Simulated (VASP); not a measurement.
# TiOs (Pm-3m) in VASP: a series of runs

The runs below take TiOs through single point, relaxation of cell and atoms, with LDA.

All numbers are computed with VASP 6.6.1; they aren't measurements. Logs are shortened: lines on timing, memory, paths and dates and some standing lists are left out, and cuts for length are marked.

## 1. The structure

The structure is cubic, space group Pm-3m (No. 221). Conventional cell: a = 3.040 Å, b = 3.040 Å, c = 3.040 Å, α = 90.00°, β = 90.00°, γ = 90.00°. Around Ti (site symmetry m-3m) lie 8 Os at 2.63 Å. Around Os (site symmetry m-3m) lie 8 Ti at 2.63 Å.

## 2. Single point, LDA

INCAR

```
SYSTEM = TiOs
PREC = Accurate ; ENCUT = 520
EDIFF = 1E-6 ; ISMEAR = 0
SIGMA = 0.1 ; LREAL = .FALSE.
LASPH = .TRUE. ; NELM = 100
ALGO = Fast ; ISIF = 2
LWAVE = .FALSE. ; LCHARG = .FALSE.
NBANDS = 17
```

KPOINTS

```
Automatic mesh
0
G
  12 12 12
  0 0 0
```

POSCAR

```
TiOs
1.0
    3.0398976917      0.0000000000      0.0000000000
    0.0000000000      3.0398976917      0.0000000000
    0.0000000000      0.0000000000      3.0398976917
Ti Os
1 1
Direct
    0.5000000000      0.5000000000      0.5000000000
    0.0000000000      0.0000000000      0.0000000000
```

Potentials or basis: VASP PAW LDA potentials, release 64 (Ti_sv, Os).

On the command line:

```sh
cat potpaw_LDA.64/Ti_sv/POTCAR potpaw_LDA.64/Os/POTCAR > POTCAR
mpirun -np 1 vasp_std > vasp.out
```

OUTCAR:

```text
SYSTEM = TiOs
   PREC = Accurate
   ENCUT = 520
   EDIFF = 1E-6
   ISMEAR = 0
   LREAL = .FALSE.
   LASPH = .TRUE.
   NELM = 100
   ISIF = 2

 ion  position               nearest neighbor table
   1  0.500  0.500  0.500-   2 2.63   2 2.63   2 2.63   2 2.63   2 2.63   2 2.63   2 2.63   2 2.63

   2  0.000  0.000  0.000-   1 2.63   1 2.63   1 2.63   1 2.63   1 2.63   1 2.63   1 2.63   1 2.63

  LATTYP: Found a simple cubic cell.
 ALAT       =     3.0398976917

  Lattice vectors:

 A1 = (   3.0398976917,   0.0000000000,   0.0000000000)
 A2 = (   0.0000000000,   3.0398976917,   0.0000000000)
 A3 = (   0.0000000000,   0.0000000000,   3.0398976917)

Analysis of symmetry for initial positions (statically):
=====================================================================
 Subroutine PRICEL returns:
 Original cell was already a primitive cell.

 Routine SETGRP: Setting up the symmetry group for a
 simple cubic supercell.

 Subroutine GETGRP returns: Found 48 space group operations
 (whereof 48 operations were pure point group operations)
 out of a pool of 48 trial point group operations.

The static configuration has the point symmetry O_h .

Analysis of symmetry for dynamics (positions and initial velocities):
=====================================================================
 Subroutine PRICEL returns:
 Original cell was already a primitive cell.

 Routine SETGRP: Setting up the symmetry group for a
 simple cubic supercell.

 Subroutine GETGRP returns: Found 48 space group operations
 (whereof 48 operations were pure point group operations)
 out of a pool of 48 trial point group operations.

The dynamic configuration has the point symmetry O_h .

 Subroutine INISYM returns: Found 48 space group operations
 (whereof 48 operations are pure point group operations),
 and found     1 'primitive' translations

----------------------------------------------------------------------------------------

                                     Primitive cell

  volume of cell :      28.0916

  direct lattice vectors                    reciprocal lattice vectors
     3.039897692  0.000000000  0.000000000     0.328958439  0.000000000  0.000000000
     0.000000000  3.039897692  0.000000000     0.000000000  0.328958439  0.000000000
     0.000000000  0.000000000  3.039897692     0.000000000  0.000000000  0.328958439

  length of vectors
     3.039897692  3.039897692  3.039897692     0.328958439  0.328958439  0.328958439

  position of ions in fractional coordinates (direct lattice)
     0.500000000  0.500000000  0.500000000
     0.000000000  0.000000000  0.000000000

  ion indices of the primitive-cell ions
   primitive index   ion index
                 1           1
                 2           2

----------------------------------------------------------------------------------------

 KPOINTS: Automatic mesh

Automatic generation of k-mesh.
 Grid dimensions read from file:
 generate k-points for:   12   12   12

 Generating k-lattice:

  Cartesian coordinates                     Fractional coordinates (reciprocal lattice)
     0.027413203  0.000000000  0.000000000     0.083333333  0.000000000  0.000000000
     0.000000000  0.027413203  0.000000000     0.000000000  0.083333333  0.000000000
     0.000000000  0.000000000  0.027413203     0.000000000  0.000000000  0.083333333

  Length of vectors
     0.027413203  0.027413203  0.027413203

  Shift w.r.t. Gamma in fractional coordinates (k-lattice)
     0.000000000  0.000000000  0.000000000

 Subroutine IBZKPT returns following result:
 ===========================================

 Found     84 irreducible k-points:

 Following reciprocal coordinates:
            Coordinates               Weight
  0.000000  0.000000  0.000000      1.000000
  0.083333  0.000000  0.000000      6.000000
  0.166667  0.000000  0.000000      6.000000
  0.250000  0.000000  0.000000      6.000000
  0.333333  0.000000  0.000000      6.000000
  0.416667  0.000000  0.000000      6.000000
[... 16 lines left out ...]
  0.333333  0.333333  0.000000     12.000000
  0.416667  0.333333  0.000000     24.000000
 [... further k-points ...]
   k-points           NKPTS =     84   k-points in BZ     NKDIM =     84   number of bands    NBANDS=     17
   number of dos      NEDOS =    301   number of ions     NIONS =      2
   total plane-waves  NPLWV =  13824
   dimension x,y,z NGX =    24 NGY =   24 NGZ =   24
   dimension x,y,z NGXF=    48 NGYF=   48 NGZF=   48
   ions per type =               1   1
   NGX,Y,Z   is equivalent  to a cutoff of  13.13, 13.13, 13.13 a.u.
   NGXF,Y,Z  is equivalent  to a cutoff of  26.25, 26.25, 26.25 a.u.
 SYSTEM =  TiOs
   PREC   = accura    normal or accurate (medium, high low for compatibility)
   ISTART =      0    job   : 0-new  1-cont  2-samecut
   ICHARG =      2    charge: 1-file 2-atom 10-const
   ISPIN  =      1    spin polarized calculation?
   LNONCOLLINEAR =      F non collinear calculations
   LSORBIT =      F    spin-orbit coupling
   LASPH  =      T    aspherical Exc in radial PAW
   ENCUT  =  520.0 eV  38.22 Ry    6.18 a.u.   5.65  5.65  5.65*2*pi/ulx,y,z
   NELM   =    100;   NELMIN=  2; NELMDL= -5     # of ELM steps
   EDIFF  = 0.1E-05   stopping-criterion for ELM
   LREAL  =      F    real-space projection
   EDIFFG = 0.1E-04   stopping-criterion for IOM
   NSW    =      0    number of steps for IOM
   IBRION =     -1    ionic relax: 0-MD 1-quasi-New 2-CG
   NFREE  =      0    steps in history (QN), initial steepest desc. (CG)
   ISIF   =      2    stress and relaxation
   ISYM   =      2    0-nonsym 1-usesym 2-fastsym
   POTIM  = 0.5000    time-step for ionic-motion
   TEBEG  =    0.0;   TEEND  =   0.0 temperature during run
   PSTRESS=    0.0 pullay stress
   NELECT =      20.0000    total number of electrons
   NUPDOWN=      -1.0000    fix difference up-down
   EMIN   =  10.00;   EMAX   =-10.00  energy-range for DOS
   EFERMI =   0.00;   METHOD = LEGACY
   ISMEAR =     0;   SIGMA  =   0.10  broadening in eV -4-tet -1-fermi 0-gaus
   EFERMI_NEDOS =   21; number of points for ismear=-14 and -15
   IALGO  =     68    algorithm
   IMIX   =      4    mixing-type and parameters
     AMIX     =   0.40;   BMIX     =  1.00
     AMIX_MAG =   1.60;   BMIX_MAG =  1.00
  volume/ion in A,a.u.               =      14.05        94.79
  Fermi-wavevector in a.u.,A,eV,Ry     =   1.461815  2.762431 29.074347  2.136904
  Thomas-Fermi vector in A             =   2.578102
   LORBIT       =      0    0 simple, 1 ext, 2 COOP (PROOUT), +10 PAW based schemes
   GGA     = CA    functional components
   LHFCALC =     F    Hartree Fock is set to
   AEXX    =    0.0000 exact exchange contribution
   IVDW    =     0    specifies the selected vdW correction
   LEPSILON=     F    determine dielectric tensor
   LRPA    =     F    only Hartree local field effects (RPA)
 non-spin polarized calculation
 RMM-DIIS sequential band-by-band and
 Gauss-broadening in eV      SIGMA  =   0.10
  energy-cutoff  :      520.00
  volume of cell :       28.09
 maximum number of plane-waves:       772
 NGX is ok and might be reduce to    24
   NGX = 11   NGY = 11   NGZ = 11

 number of electron      20.0000005 magnetization

 Free energy of the ion-electron system (eV)
  ---------------------------------------------------
  ext. energy  EPLUGINS =         0.00000000
  ---------------------------------------------------
  free energy    TOTEN  =       -22.69031730 eV

  energy without entropy =      -22.68818625  energy(sigma->0) =      -22.68925178

 E-fermi :   9.7245     XC(G=0): -13.5311

 val. band max:        9.7071386402   @ k =   0.4167   0.0833   0.0833
 cond. band min:       9.8934059509   @ k =   0.5000   0.5000   0.1667
 fundamental gap:      0.1862673107
 Fermi energy:         9.7244712372

 k-point     1 :       0.0000    0.0000    0.0000
  band No.  band energies     occupation
      1     -46.4731      2.00000
      2     -22.9933      2.00000
      3     -22.9933      2.00000
      4     -22.9933      2.00000
      5       1.1385      2.00000
      6       4.2040      2.00000
[... 9 lines left out ...]
     16      19.1286      0.00000
     17      19.1286      0.00000

 k-point     2 :       0.0833    0.0000    0.0000
  band No.  band energies     occupation
      1     -46.4709      2.00000
      2     -23.0134      2.00000
      3     -22.9930      2.00000
      4     -22.9930      2.00000
      5       1.2972      2.00000
      6       4.2789      2.00000
[... 9 lines left out ...]
     16      18.5925      0.00000
     17      19.6530      0.00000

 k-point     3 :       0.1667    0.0000    0.0000
  band No.  band energies     occupation
      1     -46.4647      2.00000
      2     -23.0680      2.00000
      3     -22.9919      2.00000
      4     -22.9919      2.00000
      5       1.7529      2.00000
      6       4.4986      2.00000
[... 9 lines left out ...]
     16      17.2787      0.00000
     17      20.9374      0.00000

 k-point     4 :       0.2500    0.0000    0.0000
  band No.  band energies     occupation
      1     -46.4563      2.00000
      2     -23.1418      2.00000
      3     -22.9905      2.00000
      4     -22.9905      2.00000
      5       2.4413      2.00000
      6       4.8458      2.00000
[... 9 lines left out ...]
     16      15.7786      0.00000
     17      22.5912      0.00000
[... 343 lines left out ...]
      1     -46.4291      2.00000
      2     -23.2515      2.00000
      3     -23.1029      2.00000
      4     -22.9724      2.00000
      5       4.3152      2.00000
      6       5.1206      2.00000
[... 9 lines left out ...]
     16      13.5504      0.00000
     17      21.3522      0.00000

 k-point    23 :       0.3333    0.3333    0.0000
  band No.  band energies     occupation
      1     -46.4299      2.00000
      2     -23.1849      2.00000
      3     -23.1620      2.00000
      4     -22.9708      2.00000
      5       3.9952      2.00000
      6       5.0137      2.00000
[... 9 lines left out ...]
     16      15.3099      0.00000
     17      19.6248      0.00000

 k-point    24 :       0.4167    0.3333    0.0000
  band No.  band energies     occupation
      1     -46.4256      2.00000
      2     -23.2185      2.00000
      3     -23.1627      2.00000
      4     -22.9663      2.00000
      5       4.1100      2.00000
      6       4.7646      2.00000
[... 9 lines left out ...]
     16      14.1838      0.00000
     17      19.7297      0.00000

 [... further k-points ...]
[... 5 lines left out ...]
  --------------------------------------------------------------------------------------
  -------------------------------------------------------------------------------------
  Total        0.0756659      0.0756659      0.0756659      0.0000000      0.0000000      0.0000000
  in kB        4.3155289      4.3155289      4.3155289      0.0000000      0.0000000      0.0000000
  external PRESSURE =       4.3155289 kB  Pullay stress =       0.0000000 kB

 VOLUME and BASIS-vectors are now :
 -----------------------------------------------------------------------------
  energy-cutoff  :      520.00
  volume of cell :       28.09
      direct lattice vectors                 reciprocal lattice vectors
     3.039897692  0.000000000  0.000000000     0.328958439  0.000000000  0.000000000
     0.000000000  3.039897692  0.000000000     0.000000000  0.328958439  0.000000000
     0.000000000  0.000000000  3.039897692     0.000000000  0.000000000  0.328958439

 POSITION                                       TOTAL-FORCE (eV/Angst)
 -----------------------------------------------------------------------------------
      1.51995      1.51995      1.51995         0.000000      0.000000      0.000000
      0.00000      0.00000      0.00000         0.000000      0.000000      0.000000
 -----------------------------------------------------------------------------------
    total drift:                                0.000000      0.000000     -0.000000

  FREE ENERGIE OF THE ION-ELECTRON SYSTEM (eV)
  ---------------------------------------------------
  free  energy   TOTEN  =       -22.6903173043 eV

  energy  without entropy=      -22.6881862514  energy(sigma->0) =      -22.68925178
```

Run time: 33 s. Hardware: 1 thread of Intel Xeon Platinum 8488C (Sapphire Rapids), shared host; peak memory 0.16 GiB.

Results:

```yaml
Free_energy: -22.6903 eV
Pressure: 0.4 GPa
Band_gap_on_the_k_mesh: none (metal or under the smearing width)
```

Levels at points of the mesh, in eV from the Fermi level:
| k point | band 8 | band 9 | band 10 | band 11 | band 12 | band 13 |
| --- | --- | --- | --- | --- | --- | --- |
| (0.00, 0.00, 0.00) | -1.36 | -1.36 | -1.36 | 1.93 | 1.93 | 3.90 |
| (0.50, 0.00, 0.00) | -1.65 | -1.65 | -0.96 | -0.06 | 0.70 | 0.70 |
| (0.50, 0.50, 0.00) | -3.30 | 1.18 | 1.18 | 1.21 | 1.31 | 2.25 |
| (0.50, 0.50, 0.50) | -1.56 | -1.56 | -1.56 | 1.43 | 1.43 | 3.14 |

Spin-orbit coupling is left out, which matters for the levels of Os.

[end of part 1 of 2]
